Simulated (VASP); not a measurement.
# Ta2Sb (P-3m1) in VASP: single point with PBEsol

Aim: the single point of Ta2Sb with PBEsol.

Program: VASP 6.6.1. These are calculated values, not measurements. Logs are shortened: lines on timing, memory, paths and dates and some standing lists are left out, and cuts for length are marked.

### 1 The cell of the first run

The structure is trigonal, space group P-3m1 (No. 164). Conventional cell: a = 3.402 Å, b = 3.402 Å, c = 5.322 Å, α = 90.00°, β = 90.00°, γ = 120.00°. Within 3.5 Å of Ta (site symmetry 3m) lie 3 Sb at 2.39 Å and 12 Ta at 3.27 to 3.40 Å. Within 3.2 Å of Sb (site symmetry -3m) lie 6 Ta at 2.39 Å.

### 2 Single point, PBEsol (N replaced by Sb, lengths x 1.099, strained)

Contents of INCAR:

```
PREC = Accurate
ENCUT = 500
EDIFF = 1E-6
ISMEAR = 0
SIGMA = 0.1
LREAL = F
LASPH = T
NELM = 120
ALGO = Normal
ISIF = 2
LWAVE = F
LCHARG = F
GGA = PS
NBANDS = 20
GGA_COMPAT = F
```

Contents of KPOINTS:

```
Automatic mesh
0
Gamma
  6 6 4
```

Contents of POSCAR:

```
Ta2Sb
1.0
    3.4017206483      0.0000000000      0.0000000000
   -1.7008603241      2.9459764979      0.0000000000
    0.0000000000      0.0000000000      5.3217397085
Ta Sb
2 1
Direct
    0.6666666700      0.3333333300      0.7452890000
    0.3333333300      0.6666666700      0.2547110000
    0.0000000000      0.0000000000      0.0000000000
```

Potentials or basis: VASP PAW PBE potentials, release 64 (Ta_pv, Sb).

The run is started by

```
cat potpaw_PBE.64/Ta_pv/POTCAR potpaw_PBE.64/Sb/POTCAR > POTCAR
mpirun -np 1 vasp_std > vasp.out
```

OUTCAR:

```text
PREC = Accurate
   ENCUT = 500
   EDIFF = 1E-6
   ISMEAR = 0
   LREAL = F
   LASPH = T
   NELM = 120
   ISIF = 2
   GGA = PS

 ion  position               nearest neighbor table
   1  0.667  0.333  0.745-   3 2.39   3 2.39   3 2.39   2 3.27   2 3.27   2 3.27   2 3.35   2 3.35
                             2 3.35
   2  0.333  0.667  0.255-   3 2.39   3 2.39   3 2.39   1 3.27   1 3.27   1 3.27   1 3.35   1 3.35
                             1 3.35
   3  0.000  0.000  0.000-   1 2.39   2 2.39   2 2.39   1 2.39   1 2.39   2 2.39

  LATTYP: Found a hexagonal cell.
 ALAT       =     3.4017206483
 C/A-ratio  =     1.5644258476

  Lattice vectors:

 A1 = (   3.4017206483,   0.0000000000,   0.0000000000)
 A2 = (  -1.7008603241,   2.9459764979,   0.0000000000)
 A3 = (   0.0000000000,   0.0000000000,   5.3217397085)

Analysis of symmetry for initial positions (statically):
=====================================================================
 Subroutine PRICEL returns:
 Original cell was already a primitive cell.

 Routine SETGRP: Setting up the symmetry group for a
 hexagonal supercell.

 Subroutine GETGRP returns: Found 12 space group operations
 (whereof 12 operations were pure point group operations)
 out of a pool of 24 trial point group operations.

The static configuration has the point symmetry D_3d.

Analysis of symmetry for dynamics (positions and initial velocities):
=====================================================================
 Subroutine PRICEL returns:
 Original cell was already a primitive cell.

 Routine SETGRP: Setting up the symmetry group for a
 hexagonal supercell.

 Subroutine GETGRP returns: Found 12 space group operations
 (whereof 12 operations were pure point group operations)
 out of a pool of 24 trial point group operations.

The dynamic configuration has the point symmetry D_3d.

 Subroutine INISYM returns: Found 12 space group operations
 (whereof 12 operations are pure point group operations),
 and found     1 'primitive' translations

----------------------------------------------------------------------------------------

                                     Primitive cell

  volume of cell :      53.3312

  direct lattice vectors                    reciprocal lattice vectors
     3.401720648  0.000000000  0.000000000     0.293968877  0.169723010  0.000000000
    -1.700860324  2.945976498  0.000000000     0.000000000  0.339446021  0.000000000
     0.000000000  0.000000000  5.321739708     0.000000000  0.000000000  0.187908476

  length of vectors
     3.401720648  3.401720648  5.321739708     0.339446021  0.339446021  0.187908476

  position of ions in fractional coordinates (direct lattice)
     0.666666670  0.333333330  0.745289000
     0.333333330  0.666666670  0.254711000
     0.000000000  0.000000000  0.000000000

  ion indices of the primitive-cell ions
   primitive index   ion index
                 1           1
                 2           2
                 3           3

----------------------------------------------------------------------------------------

 KPOINTS: Automatic mesh

Automatic generation of k-mesh.
 Grid dimensions read from file:
 generate k-points for:    6    6    4

 Generating k-lattice:

  Cartesian coordinates                     Fractional coordinates (reciprocal lattice)
     0.048994813  0.028287168  0.000000000     0.166666667  0.000000000  0.000000000
     0.000000000  0.056574337  0.000000000     0.000000000  0.166666667  0.000000000
     0.000000000  0.000000000  0.046977119     0.000000000  0.000000000  0.250000000

  Length of vectors
     0.056574337  0.056574337  0.046977119

  Shift w.r.t. Gamma in fractional coordinates (k-lattice)
     0.000000000  0.000000000  0.000000000

 Subroutine IBZKPT returns following result:
 ===========================================

 Found     24 irreducible k-points:

 Following reciprocal coordinates:
            Coordinates               Weight
  0.000000  0.000000  0.000000      1.000000
  0.166667  0.000000  0.000000      6.000000
  0.333333 -0.000000  0.000000      6.000000
  0.500000  0.000000  0.000000      3.000000
  0.166667  0.166667  0.000000      6.000000
  0.333333  0.166667  0.000000     12.000000
[... 16 lines left out ...]
  0.333333  0.166667  0.500000     12.000000
  0.333333  0.333333  0.500000      2.000000
   k-points           NKPTS =     24   k-points in BZ     NKDIM =     24   number of bands    NBANDS=     20
   number of dos      NEDOS =    301   number of ions     NIONS =      3
   total plane-waves  NPLWV =  31360
   dimension x,y,z NGX =    28 NGY =   28 NGZ =   40
   dimension x,y,z NGXF=    56 NGYF=   56 NGZF=   80
   ions per type =               2   1
   NGX,Y,Z   is equivalent  to a cutoff of  13.68, 13.68, 12.50 a.u.
   NGXF,Y,Z  is equivalent  to a cutoff of  27.37, 27.37, 24.99 a.u.
 SYSTEM =  unknown system
   PREC   = accura    normal or accurate (medium, high low for compatibility)
   ISTART =      0    job   : 0-new  1-cont  2-samecut
   ICHARG =      2    charge: 1-file 2-atom 10-const
   ISPIN  =      1    spin polarized calculation?
   LNONCOLLINEAR =      F non collinear calculations
   LSORBIT =      F    spin-orbit coupling
   LASPH  =      T    aspherical Exc in radial PAW
   ENCUT  =  500.0 eV  36.75 Ry    6.06 a.u.   6.20  6.20  9.70*2*pi/ulx,y,z
   NELM   =    120;   NELMIN=  2; NELMDL= -5     # of ELM steps
   EDIFF  = 0.1E-05   stopping-criterion for ELM
   LREAL  =      F    real-space projection
   EDIFFG = 0.1E-04   stopping-criterion for IOM
   NSW    =      0    number of steps for IOM
   IBRION =     -1    ionic relax: 0-MD 1-quasi-New 2-CG
   NFREE  =      0    steps in history (QN), initial steepest desc. (CG)
   ISIF   =      2    stress and relaxation
   ISYM   =      2    0-nonsym 1-usesym 2-fastsym
   POTIM  = 0.5000    time-step for ionic-motion
   TEBEG  =    0.0;   TEEND  =   0.0 temperature during run
   PSTRESS=    0.0 pullay stress
   NELECT =      27.0000    total number of electrons
   NUPDOWN=      -1.0000    fix difference up-down
   EMIN   =  10.00;   EMAX   =-10.00  energy-range for DOS
   EFERMI =   0.00;   METHOD = LEGACY
   ISMEAR =     0;   SIGMA  =   0.10  broadening in eV -4-tet -1-fermi 0-gaus
   EFERMI_NEDOS =   21; number of points for ismear=-14 and -15
   IALGO  =     38    algorithm
   IMIX   =      4    mixing-type and parameters
     AMIX     =   0.40;   BMIX     =  1.00
     AMIX_MAG =   1.60;   BMIX_MAG =  1.00
  volume/ion in A,a.u.               =      17.78       119.97
  Fermi-wavevector in a.u.,A,eV,Ry     =   1.304775  2.465667 23.163066  1.702437
  Thomas-Fermi vector in A             =   2.435688
   LORBIT       =      0    0 simple, 1 ext, 2 COOP (PROOUT), +10 PAW based schemes
   GGA     = PS    functional components
   LHFCALC =     F    Hartree Fock is set to
   AEXX    =    0.0000 exact exchange contribution
   IVDW    =     0    specifies the selected vdW correction
   LEPSILON=     F    determine dielectric tensor
   LRPA    =     F    only Hartree local field effects (RPA)
 non-spin polarized calculation
 Gauss-broadening in eV      SIGMA  =   0.10
  energy-cutoff  :      500.00
  volume of cell :       53.33
 maximum number of plane-waves:      1387
 NGX is ok and might be reduce to    28
   NGX = 13   NGY = 13   NGZ = 19

 number of electron      27.0000001 magnetization

 Free energy of the ion-electron system (eV)
  ---------------------------------------------------
  ext. energy  EPLUGINS =         0.00000000
  ---------------------------------------------------
  free energy    TOTEN  =       -23.02254527 eV

  energy without entropy =      -23.01685956  energy(sigma->0) =      -23.01970241

 E-fermi :   8.8748     XC(G=0): -12.4022

 val. band max:        8.7550083027   @ k =   0.0000   0.0000   0.0000
 cond. band min:       8.8925119446   @ k =   0.1667   0.0000   0.0000
 fundamental gap:      0.1375036420
 Fermi energy:         8.8748099693

 k-point     1 :       0.0000    0.0000    0.0000
  band No.  band energies     occupation
      1     -26.2536      2.00000
      2     -25.8500      2.00000
      3     -25.8499      2.00000
      4     -25.8487      2.00000
      5     -25.8487      2.00000
      6     -25.8039      2.00000
[... 12 lines left out ...]
     19      11.6141      0.00000
     20      16.3363      0.00000

 k-point     2 :       0.1667    0.0000    0.0000
  band No.  band energies     occupation
      1     -26.2184      2.00000
      2     -25.9603      2.00000
      3     -25.9064      2.00000
      4     -25.8922      2.00000
      5     -25.8237      2.00000
      6     -25.8003      2.00000
[... 12 lines left out ...]
     19      12.3388      0.00000
     20      16.5053      0.00000

 k-point     3 :       0.3333   -0.0000    0.0000
  band No.  band energies     occupation
      1     -26.1550      2.00000
      2     -26.0949      2.00000
      3     -26.0180      2.00000
      4     -25.9695      2.00000
      5     -25.8271      2.00000
      6     -25.8231      2.00000
[... 12 lines left out ...]
     19      13.4856      0.00000
     20      14.3104      0.00000

 k-point     4 :       0.5000    0.0000    0.0000
  band No.  band energies     occupation
      1     -26.1962      2.00000
      2     -26.1030      2.00000
      3     -26.0467      2.00000
      4     -25.9973      2.00000
      5     -25.8582      2.00000
      6     -25.8265      2.00000
[... 429 lines left out ...]
 k-point    23 :       0.3333    0.1667    0.5000
  band No.  band energies     occupation
      1     -26.1971      2.00000
      2     -26.1540      2.00000
      3     -26.0082      2.00000
      4     -25.9837      2.00000
      5     -25.8463      2.00000
      6     -25.8382      2.00000
[... 12 lines left out ...]
     19      12.9395      0.00000
     20      13.4551      0.00000

 k-point    24 :       0.3333    0.3333    0.5000
  band No.  band energies     occupation
      1     -26.1368      2.00000
      2     -26.1368      2.00000
      3     -26.1149      2.00000
      4     -26.0567      2.00000
      5     -25.8264      2.00000
      6     -25.8264      2.00000
[... 12 lines left out ...]
     19      13.1202      0.00000
     20      13.1202      0.00000

------------------------ aborting loop because EDIFF is reached ----------------------------------------

  FORCE on cell =-STRESS in cart. coord.  units (eV):
  Direction    XX          YY          ZZ          XY          YZ          ZX
  --------------------------------------------------------------------------------------
  -------------------------------------------------------------------------------------
  Total       23.0223061     23.0223061     18.2398807      0.0000000      0.0000000      0.0000000
  in kB      691.6364183    691.6364182    547.9627334      0.0000000      0.0000000      0.0000000
  external PRESSURE =     643.7451900 kB  Pullay stress =       0.0000000 kB

 VOLUME and BASIS-vectors are now :
 -----------------------------------------------------------------------------
  energy-cutoff  :      500.00
  volume of cell :       53.33
      direct lattice vectors                 reciprocal lattice vectors
     3.401720648  0.000000000  0.000000000     0.293968877  0.169723010  0.000000000
    -1.700860324  2.945976498  0.000000000     0.000000000  0.339446021  0.000000000
     0.000000000  0.000000000  5.321739708     0.000000000  0.000000000  0.187908476

 POSITION                                       TOTAL-FORCE (eV/Angst)
 -----------------------------------------------------------------------------------
      1.70086      0.98199      3.96623        -0.000000      0.000000     -9.555496
     -0.00000      1.96398      1.35551         0.000000     -0.000000      9.555496
      0.00000      0.00000      0.00000         0.000000      0.000000      0.000000
 -----------------------------------------------------------------------------------
    total drift:                               -0.000000      0.000000      0.000000

  FREE ENERGIE OF THE ION-ELECTRON SYSTEM (eV)
  ---------------------------------------------------
  free  energy   TOTEN  =       -23.0225452714 eV

  energy  without entropy=      -23.0168595558  energy(sigma->0) =      -23.01970241
```

Run time: 22 s. Hardware: 1 thread of Intel Xeon 8481C, shared host; peak memory 0.18 GiB.

What came out:

| Item | Value |
| --- | --- |
| Free energy | -23.0225 eV |
| Pressure | 64.4 GPa |
| Largest force | 9.555 eV/Å |
| Band gap on the k mesh | zero (an odd number of electrons rules out a gap without spin polarisation) |

Forces on the atoms (eV/Å):
```
Ta   0.000  0.000 -9.555
Ta   0.000  0.000  9.555
Sb   0.000  0.000  0.000
```

Stress tensor (GPa, compression positive):
```
69.16  0.00  0.00
 0.00 69.16  0.00
 0.00  0.00 54.80
```

Levels at points of the mesh, in eV from the Fermi level:
```csv
k point,band 9,band 10,band 11,band 12,band 13,band 14,band 15,band 16,band 17,band 18
"(0.00, 0.00, 0.00)",-3.54,-3.54,-2.76,-0.80,-0.66,-0.66,-0.12,-0.12,1.14,1.14
"(0.50, 0.00, 0.00)",-4.61,-4.22,-3.95,-2.10,-0.76,1.73,2.06,2.50,2.81,2.91
"(0.00, 0.00, 0.50)",-3.77,-3.77,-2.25,-1.71,-1.25,-1.25,1.14,1.14,1.51,1.51
"(0.50, 0.00, 0.50)",-4.80,-3.88,-3.28,-1.73,-1.27,0.56,0.93,1.88,2.62,2.77
```

Caveat: the cell differs from its parent crystal (N replaced by Sb, lengths x 1.099, strained); the stress differs along the axes, from 55 to 69 GPa; the PAW data sets were made with another functional, which shifts forces and pressure a little; spin-orbit coupling is left out, which moves the levels of the heavy elements.

The gap in the log of VASP goes by the Fermi energy; the results here count the filled bands.